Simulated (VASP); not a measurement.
# MnGa4 (Im-3m) in VASP: single point with PBEsol

Aim: the single point of MnGa4 with PBEsol.

Program: VASP 6.6.1. These are calculated values, not measurements. Logs are shortened: lines on timing, memory, paths and dates and some standing lists are left out, and cuts for length are marked.

### Step 1. The cell of the first run

It takes space group Im-3m (No. 229, cubic). Conventional cell: a = 5.339 Å, b = 5.339 Å, c = 5.339 Å, α = 90.00°, β = 90.00°, γ = 90.00°. Within 3.1 Å of Mn (site symmetry m-3m) lie 8 Ga at 2.31 Å. Ga (site symmetry -3m) has 2 Mn at 2.31 Å and 6 Ga at 2.67 Å within 3.1 Å.

### Step 2. Single point, PBEsol, collinear spin, ferromagnetic start (15.22 Å³/atom)

INCAR reads:

```
  ALGO = Fast
  EDIFF = 1E-7
  ENCUT = 520
  GGA = PS
  ISIF = 2
  ISMEAR = 0
  ISPIN = 2
  LASPH = T
  LCHARG = T
  LELF = T
  LMAXMIX = 4
  LORBIT = 11
  LREAL = F
  LVHAR = T
  LWAVE = F
  MAGMOM = 0.62 0 0 0 0
  NBANDS = 44
  NELM = 150
  PREC = Accurate
  SIGMA = 0.1
```

KPOINTS reads:

```
k-points
0
Gamma
  10 10 10
```

POSCAR reads:

```
MnGa4
1.0
   -2.6695282067      2.6695282067      2.6695282067
    2.6695282067     -2.6695282067      2.6695282067
    2.6695282067      2.6695282067     -2.6695282067
Mn Ga
1 4
Direct
    0.0000000000      0.0000000000      0.0000000000
    0.0000000000      0.0000000000      0.5000000000
    0.0000000000      0.5000000000      0.0000000000
    0.5000000000      0.0000000000      0.0000000000
    0.5000000000      0.5000000000      0.5000000000
```

Potentials or basis: VASP PAW PBE potentials, release 64 (Mn_pv, Ga_d).

Command:

```
cat potpaw_PBE.64/Mn_pv/POTCAR potpaw_PBE.64/Ga_d/POTCAR > POTCAR
mpirun -np 1 vasp_std > vasp.out
```

OUTCAR:

```text
EDIFF = 1E-7
   ENCUT = 520
   GGA = PS
   ISIF = 2
   ISMEAR = 0
   ISPIN = 2
   LASPH = T
   LORBIT = 11
   LREAL = F
   NELM = 150
   PREC = Accurate

 ion  position               nearest neighbor table
   1  0.000  0.000  0.000-   2 2.31   3 2.31   4 2.31   5 2.31   2 2.31   3 2.31   4 2.31   5 2.31

   2  0.000  0.000  0.500-   1 2.31   1 2.31   4 2.67   5 2.67   3 2.67   3 2.67   4 2.67   5 2.67

   3  0.000  0.500  0.000-   1 2.31   1 2.31   4 2.67   5 2.67   2 2.67   2 2.67   5 2.67   4 2.67

   4  0.500  0.000  0.000-   1 2.31   1 2.31   3 2.67   5 2.67   5 2.67   2 2.67   2 2.67   3 2.67

   5  0.500  0.500  0.500-   1 2.31   1 2.31   3 2.67   4 2.67   4 2.67   3 2.67   2 2.67   2 2.67

  LATTYP: Found a body centered cubic cell.
 ALAT       =     5.3390564134

  Lattice vectors:

 A1 = (  -2.6695282067,   2.6695282067,   2.6695282067)
 A2 = (   2.6695282067,  -2.6695282067,   2.6695282067)
 A3 = (   2.6695282067,   2.6695282067,  -2.6695282067)

Analysis of symmetry for initial positions (statically):
=====================================================================
 Subroutine PRICEL returns:
 Original cell was already a primitive cell.

 Routine SETGRP: Setting up the symmetry group for a
 body centered cubic supercell.

 Subroutine GETGRP returns: Found 48 space group operations
 (whereof 48 operations were pure point group operations)
 out of a pool of 48 trial point group operations.

The static configuration has the point symmetry O_h .

Analysis of symmetry for dynamics (positions and initial velocities):
=====================================================================
 Subroutine PRICEL returns:
 Original cell was already a primitive cell.

 Routine SETGRP: Setting up the symmetry group for a
 body centered cubic supercell.

 Subroutine GETGRP returns: Found 48 space group operations
 (whereof 48 operations were pure point group operations)
 out of a pool of 48 trial point group operations.

The dynamic configuration has the point symmetry O_h .

Analysis of structural, dynamic, and magnetic symmetry:
=====================================================================
 Subroutine PRICEL returns:
 Original cell was already a primitive cell.

 Routine SETGRP: Setting up the symmetry group for a
 body centered cubic supercell.

 Subroutine GETGRP returns: Found 48 space group operations
 (whereof 48 operations were pure point group operations)
 out of a pool of 48 trial point group operations.

The overall configuration has the point symmetry O_h .

 Subroutine INISYM returns: Found 48 space group operations
 (whereof 48 operations are pure point group operations),
 and found     1 'primitive' translations

----------------------------------------------------------------------------------------

                                     Primitive cell

  volume of cell :      76.0963

  direct lattice vectors                    reciprocal lattice vectors
    -2.669528207  2.669528207  2.669528207     0.000000000  0.187299014  0.187299014
     2.669528207 -2.669528207  2.669528207     0.187299014  0.000000000  0.187299014
     2.669528207  2.669528207 -2.669528207     0.187299014  0.187299014  0.000000000

  length of vectors
     4.623758486  4.623758486  4.623758486     0.264880805  0.264880805  0.264880805

  position of ions in fractional coordinates (direct lattice)
     0.000000000  0.000000000  0.000000000
     0.000000000  0.000000000  0.500000000
     0.000000000  0.500000000  0.000000000
     0.500000000  0.000000000  0.000000000
     0.500000000  0.500000000  0.500000000

  ion indices of the primitive-cell ions
   primitive index   ion index
                 1           1
                 2           2
                 3           3
                 4           4
                 5           5

----------------------------------------------------------------------------------------

 KPOINTS: k-points

Automatic generation of k-mesh.
 Grid dimensions read from file:
 generate k-points for:   10   10   10

 Generating k-lattice:

  Cartesian coordinates                     Fractional coordinates (reciprocal lattice)
     0.000000000  0.018729901  0.018729901     0.100000000  0.000000000  0.000000000
     0.018729901  0.000000000  0.018729901     0.000000000  0.100000000  0.000000000
     0.018729901  0.018729901  0.000000000     0.000000000  0.000000000  0.100000000

  Length of vectors
     0.026488081  0.026488081  0.026488081

  Shift w.r.t. Gamma in fractional coordinates (k-lattice)
     0.000000000  0.000000000  0.000000000

 Subroutine IBZKPT returns following result:
 ===========================================

 Found     47 irreducible k-points:

 Following reciprocal coordinates:
            Coordinates               Weight
  0.000000  0.000000  0.000000      1.000000
  0.100000  0.000000  0.000000     12.000000
  0.200000  0.000000  0.000000     12.000000
  0.300000  0.000000  0.000000     12.000000
  0.400000  0.000000  0.000000     12.000000
  0.500000  0.000000  0.000000      6.000000
[... 16 lines left out ...]
  0.300000  0.300000  0.100000      8.000000
 -0.300000  0.300000  0.100000     24.000000
 [... further k-points ...]
   k-points           NKPTS =     47   k-points in BZ     NKDIM =     47   number of bands    NBANDS=     44
   number of dos      NEDOS =    301   number of ions     NIONS =      5
   total plane-waves  NPLWV =  46656
   dimension x,y,z NGX =    36 NGY =   36 NGZ =   36
   dimension x,y,z NGXF=    72 NGYF=   72 NGZF=   72
   ions per type =               1   4
   NGX,Y,Z   is equivalent  to a cutoff of  12.94, 12.94, 12.94 a.u.
   NGXF,Y,Z  is equivalent  to a cutoff of  25.89, 25.89, 25.89 a.u.
 SYSTEM =  unknown system
   PREC   = accura    normal or accurate (medium, high low for compatibility)
   ISTART =      0    job   : 0-new  1-cont  2-samecut
   ICHARG =      2    charge: 1-file 2-atom 10-const
   ISPIN  =      2    spin polarized calculation?
   LNONCOLLINEAR =      F non collinear calculations
   LSORBIT =      F    spin-orbit coupling
   LASPH  =      T    aspherical Exc in radial PAW
   ENCUT  =  520.0 eV  38.22 Ry    6.18 a.u.   8.60  8.60  8.60*2*pi/ulx,y,z
   NELM   =    150;   NELMIN=  2; NELMDL= -5     # of ELM steps
   EDIFF  = 0.1E-06   stopping-criterion for ELM
   LREAL  =      F    real-space projection
   EDIFFG = 0.1E-05   stopping-criterion for IOM
   NSW    =      0    number of steps for IOM
   IBRION =     -1    ionic relax: 0-MD 1-quasi-New 2-CG
   NFREE  =      0    steps in history (QN), initial steepest desc. (CG)
   ISIF   =      2    stress and relaxation
   ISYM   =      2    0-nonsym 1-usesym 2-fastsym
   POTIM  = 0.5000    time-step for ionic-motion
   TEBEG  =    0.0;   TEEND  =   0.0 temperature during run
   PSTRESS=    0.0 pullay stress
   NELECT =      65.0000    total number of electrons
   NUPDOWN=      -1.0000    fix difference up-down
   EMIN   =  10.00;   EMAX   =-10.00  energy-range for DOS
   EFERMI =   0.00;   METHOD = LEGACY
   ISMEAR =     0;   SIGMA  =   0.10  broadening in eV -4-tet -1-fermi 0-gaus
   EFERMI_NEDOS =   21; number of points for ismear=-14 and -15
   IALGO  =     68    algorithm
   IMIX   =      4    mixing-type and parameters
     AMIX     =   0.40;   BMIX     =  1.00
     AMIX_MAG =   1.60;   BMIX_MAG =  1.00
  volume/ion in A,a.u.               =      15.22       102.70
  Fermi-wavevector in a.u.,A,eV,Ry     =   1.553310  2.935330 32.827750  2.412772
  Thomas-Fermi vector in A             =   2.657559
   LORBIT       =     11    0 simple, 1 ext, 2 COOP (PROOUT), +10 PAW based schemes
   GGA     = PS    functional components
   LHFCALC =     F    Hartree Fock is set to
   AEXX    =    0.0000 exact exchange contribution
   IVDW    =     0    specifies the selected vdW correction
   LEPSILON=     F    determine dielectric tensor
   LRPA    =     F    only Hartree local field effects (RPA)
 spin polarized calculation
 RMM-DIIS sequential band-by-band and
 Gauss-broadening in eV      SIGMA  =   0.10
  energy-cutoff  :      520.00
  volume of cell :       76.10
 maximum number of plane-waves:      2093
 NGX is ok and might be reduce to    36
   NGX = 17   NGY = 17   NGZ = 17

 number of electron      64.9999969 magnetization       0.4412880

 Free energy of the ion-electron system (eV)
  ---------------------------------------------------
  ext. energy  EPLUGINS =         0.00000000
  ---------------------------------------------------
  free energy    TOTEN  =       -23.80147324 eV

  energy without entropy =      -23.79224595  energy(sigma->0) =      -23.79685959

 E-fermi :   7.2974     XC(G=0): -12.0456

 val. band max:        7.2925296104   @ k =   0.5000   0.5000   0.2000
 cond. band min:       7.3058346001   @ k =  -0.4000  -0.4000   0.2000
 fundamental gap:      0.0133049897
 Fermi energy:         7.2974459688

 spin component 1

 k-point     1 :       0.0000    0.0000    0.0000
  band No.  band energies     occupation
      1     -40.8116      1.00000
      2     -40.8116      1.00000
      3     -40.8116      1.00000
      4      -8.1787      1.00000
      5      -8.1787      1.00000
      6      -8.0881      1.00000
[... 36 lines left out ...]
     43      15.6119      0.00000
     44      15.6119      0.00000

 k-point     2 :       0.1000    0.0000    0.0000
  band No.  band energies     occupation
      1     -40.8118      1.00000
      2     -40.8117      1.00000
      3     -40.8116      1.00000
      4      -8.1714      1.00000
      5      -8.1627      1.00000
      6      -8.0759      1.00000
[... 36 lines left out ...]
     43      15.1092      0.00000
     44      15.7508      0.00000

 k-point     3 :       0.2000    0.0000    0.0000
  band No.  band energies     occupation
      1     -40.8123      1.00000
      2     -40.8119      1.00000
      3     -40.8116      1.00000
      4      -8.1508      1.00000
      5      -8.1158      1.00000
      6      -8.0447      1.00000
[... 976 lines left out ...]
     43      13.9441      0.00000
     44      13.9441      0.00000

 k-point    24 :      -0.3000    0.3000    0.1000
  band No.  band energies     occupation
      1     -40.8129      1.00000
      2     -40.8123      1.00000
      3     -40.8118      1.00000
      4      -8.1294      1.00000
      5      -8.0269      1.00000
      6      -8.0149      1.00000
[... 36 lines left out ...]
     43      15.7860      0.00000
     44      16.8400      0.00000

 [... further k-points ...]

 spin component 2

 k-point     1 :       0.0000    0.0000    0.0000
  band No.  band energies     occupation
      1     -40.3250      1.00000
      2     -40.3250      1.00000
      3     -40.3250      1.00000
      4      -8.1809      1.00000
      5      -8.1809      1.00000
      6      -8.0892      1.00000
[... 36 lines left out ...]
     43      15.6139      0.00000
     44      15.6139      0.00000

 k-point     2 :       0.1000    0.0000    0.0000
  band No.  band energies     occupation
      1     -40.3252      1.00000
      2     -40.3251      1.00000
      3     -40.3250      1.00000
      4      -8.1736      1.00000
      5      -8.1649      1.00000
      6      -8.0771      1.00000
[... 36 lines left out ...]
     43      15.1250      0.00000
     44      15.7541      0.00000

 k-point     3 :       0.2000    0.0000    0.0000
  band No.  band energies     occupation
      1     -40.3257      1.00000
      2     -40.3254      1.00000
      3     -40.3250      1.00000
      4      -8.1531      1.00000
      5      -8.1178      1.00000
      6      -8.0460      1.00000
[... 976 lines left out ...]
     43      13.9855      0.00000
     44      13.9855      0.00000

 k-point    24 :      -0.3000    0.3000    0.1000
  band No.  band energies     occupation
      1     -40.3264      1.00000
      2     -40.3258      1.00000
      3     -40.3252      1.00000
      4      -8.1318      1.00000
      5      -8.0277      1.00000
      6      -8.0174      1.00000
[... 36 lines left out ...]
     43      15.8450      0.00000
     44      16.8535      0.00000

 [... further k-points ...]
[... 5 lines left out ...]
  --------------------------------------------------------------------------------------
  -------------------------------------------------------------------------------------
  Total        5.9466114      5.9466114      5.9466114      0.0000000      0.0000000      0.0000000
  in kB      125.2035396    125.2035396    125.2035396      0.0000000      0.0000000      0.0000000
  external PRESSURE =     125.2035396 kB  Pullay stress =       0.0000000 kB

 VOLUME and BASIS-vectors are now :
 -----------------------------------------------------------------------------
  energy-cutoff  :      520.00
  volume of cell :       76.10
      direct lattice vectors                 reciprocal lattice vectors
    -2.669528207  2.669528207  2.669528207     0.000000000  0.187299014  0.187299014
     2.669528207 -2.669528207  2.669528207     0.187299014  0.000000000  0.187299014
     2.669528207  2.669528207 -2.669528207     0.187299014  0.187299014  0.000000000

 POSITION                                       TOTAL-FORCE (eV/Angst)
 -----------------------------------------------------------------------------------
      0.00000      0.00000      0.00000        -0.000000      0.000000      0.000000
      1.33476      1.33476     -1.33476         0.000000     -0.000000      0.000000
      1.33476     -1.33476      1.33476        -0.000000      0.000000     -0.000000
     -1.33476      1.33476      1.33476         0.000000      0.000000      0.000000
      1.33476      1.33476      1.33476        -0.000000     -0.000000      0.000000
 -----------------------------------------------------------------------------------
    total drift:                               -0.000000     -0.000000      0.000000

  FREE ENERGIE OF THE ION-ELECTRON SYSTEM (eV)
  ---------------------------------------------------
  free  energy   TOTEN  =       -23.8014732393 eV

  energy  without entropy=      -23.7922459492  energy(sigma->0) =      -23.79685959

 total charge

# of ion       s       p       d       tot
------------------------------------------
    1        0.375   6.439   5.450  12.264
    2        0.961   0.859   9.996  11.816
    3        0.961   0.859   9.996  11.816
    4        0.961   0.859   9.996  11.816
    5        0.961   0.859   9.996  11.816
--------------------------------------------------
tot          4.217   9.877  45.434  59.529

 magnetization (x)

# of ion       s       p       d       tot
------------------------------------------
    1        0.001   0.001   0.459   0.461
    2       -0.005  -0.005  -0.001  -0.010
    3       -0.005  -0.005  -0.001  -0.010
    4       -0.005  -0.005  -0.001  -0.010
    5       -0.005  -0.005  -0.001  -0.010
--------------------------------------------------
tot         -0.019  -0.018   0.457   0.420
```

Run time: 13 min. Hardware: 1 thread of Intel Xeon 8259CL, shared host; peak memory 0.39 GiB.

What came out:

- Free energy: -23.8015 eV
- Pressure: 12.5 GPa
- Net moment: 0.44 μB per cell
- Site moments: Mn +0.46; Ga -0.01 μB
- Valence electrons inside the program's atomic spheres: Mn 12.26; Ga 11.82

Levels at points of the mesh, in eV from the Fermi level:
Spin up:
| k point | band 31 | band 32 | band 33 | band 34 | band 35 | band 36 |
| --- | --- | --- | --- | --- | --- | --- |
| (0.00, 0.00, 0.00) | -1.55 | -1.55 | -1.39 | -1.39 | -1.39 | 1.90 |
| (0.50, 0.00, 0.00) | -2.08 | -2.02 | 0.42 | 0.59 | 1.17 | 2.78 |
| (0.50, 0.50, 0.50) | -2.74 | -2.74 | -0.17 | -0.17 | 3.56 | 4.00 |
Spin down:
```csv
k point,band 28,band 29,band 30,band 31,band 32,band 33,band 34,band 35,band 36,band 37
"(0.00, 0.00, 0.00)",-2.05,-2.05,-2.05,-1.37,-1.37,-1.37,-1.06,-1.06,2.11,2.11
"(0.50, 0.00, 0.00)",-3.75,-2.69,-2.10,-1.77,-1.61,0.78,0.84,1.19,2.79,3.10
"(0.50, 0.50, 0.50)",-5.56,-5.56,-2.55,-2.55,-2.55,0.37,0.37,3.55,4.09,4.09
```

Caveat: the cell stands under pressure; the PAW data sets were made with another functional, which shifts forces and pressure a little.
